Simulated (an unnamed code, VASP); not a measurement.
**One calculation of FeSb2, two programs**

File INCAR:

```
SYSTEM = FeSb2
ALGO     = Fast           ! electronic algorithm
EDIFF    = 1E-6           ! SCF threshold, eV
ENCUT    = 520            ! plane-wave cutoff, eV
GGA      = CA             ! functional
ISIF     = 2              ! what is computed and relaxed
ISMEAR   = 0              ! smearing method
LASPH    = .TRUE.         ! aspherical terms in the spheres
LCHARG   = .TRUE.         ! write CHGCAR
LELF     = .TRUE.         ! ELF
LREAL    = .FALSE.        ! projectors in reciprocal space
LVHAR    = .TRUE.       
LWAVE    = .FALSE.        ! write WAVECAR
NBANDS   = 27             ! bands
NELM     = 100            ! most SCF steps
PREC     = Accurate       ! precision mode
SIGMA    = 0.0199         ! smearing width, eV
```

Contents of KPOINTS:

```
k-points
0
G
  5 4 8
  0 0 0
```

Contents of POSCAR:

```
FeSb2
1.0
    5.9200384800      0.0000000000      0.0000000000
    0.0000000000      6.6353798400      0.0000000000
    0.0000000000      0.0000000000      3.2451205300
Fe Sb
2 4
Direct
    0.0000000000      0.0000000000      0.0000000000
    0.5000000000      0.5000000000      0.5000000000
    0.1875000000      0.3579000000      0.0027000000
    0.8125000000      0.6421000000      0.0027000000
    0.3125000000      0.8579000000      0.5027000000
    0.6875000000      0.1421000000      0.5027000000
```

Input for the unnamed code:

```yaml
crystal:
  lattice:
    - [5.92003848, 0.0, 0.0]
    - [0.0, 6.63537984, 0.0]
    - [0.0, 0.0, 3.24512053]
  atoms:
    - { symbol: Fe, position: [0.0, 0.0, 0.0] }
    - { symbol: Fe, position: [0.5, 0.5, 0.5] }
    - { symbol: Sb, position: [0.1875, 0.3579, 0.0027] }
    - { symbol: Sb, position: [0.8125, 0.6421, 0.0027] }
    - { symbol: Sb, position: [0.3125, 0.8579, 0.5027] }
    - { symbol: Sb, position: [0.6875, 0.1421, 0.5027] }
  symmetry: { tolerance: 0.0003 }
kpoints:
  mp_grid: { grid: [5, 4, 8], shift: [0, 0, 0] }
  band_path:
    path:
      - [0.0, 0.0, 0.0]
      - [0.5, 0.0, 0.0]
      - [0.5, 0.5, 0.0]
      - [0.0, 0.5, 0.0]
      - [0.0, 0.0, 0.0]
      - [0.0, 0.0, 0.5]
      - [0.5, 0.0, 0.5]
      - [0.5, 0.5, 0.5]
      - [0.0, 0.5, 0.5]
      - [0.0, 0.0, 0.5]
      - [0.5, 0.0, 0.0]
    npoints: 6
magnetization:
  spin_polarized: false
scf:
  occupations: { method: gaussian, width: 0.0199 }
  lower_state_search: "off"
  max_iter: 200
hamiltonian:
  pseudopotentials: { kind: paw }
  xc: lda
basis:
  ecutwfc: 420
  fft_grid_basis: typed
output:
  forces: true
  stress: true
  eigenvalues: true
  bader: true
  populations: true
  elf: true
  write_potential: true
  volumetric_format: npy
  dos:
    e_range: [-12, 8]
    de: 0.05
    projected: { site_lists: { Fe: [Fe], Sb: [Sb] } }
checkpoint:
  read: saved_state
```

Alike in both runs: task single point; functional LDA; k mesh 5 × 4 × 8; occupations gaussian, width 0.0199 eV; no spin polarisation.

```csv
,VASP,unnamed code
version,VASP 6.6.1,unnamed code
potentials or method,"VASP PAW LDA potentials, release 64 (Fe, Sb)",PAW plane waves
plane-wave cutoff (eV),520,420
valence electrons in the cell,36,92
```

```csv
,VASP,unnamed code,unnamed code less VASP
pressure (GPa),-11.3,-11.5,-0.15
largest component of the traceless stress (GPa),0.23,0.28,+0.055
rms of the force components (eV/Å),0.221,0.206,-0.0145
```

Atom by atom the forces differ by 0.015 eV/Å (rms over components). The two sets of potentials don't hold the same shells in valence.

The runs have no spin-orbit coupling, so splittings on Sb are missing. Spin polarisation is off, so any magnetic state and its effect on volume and gap are missing.
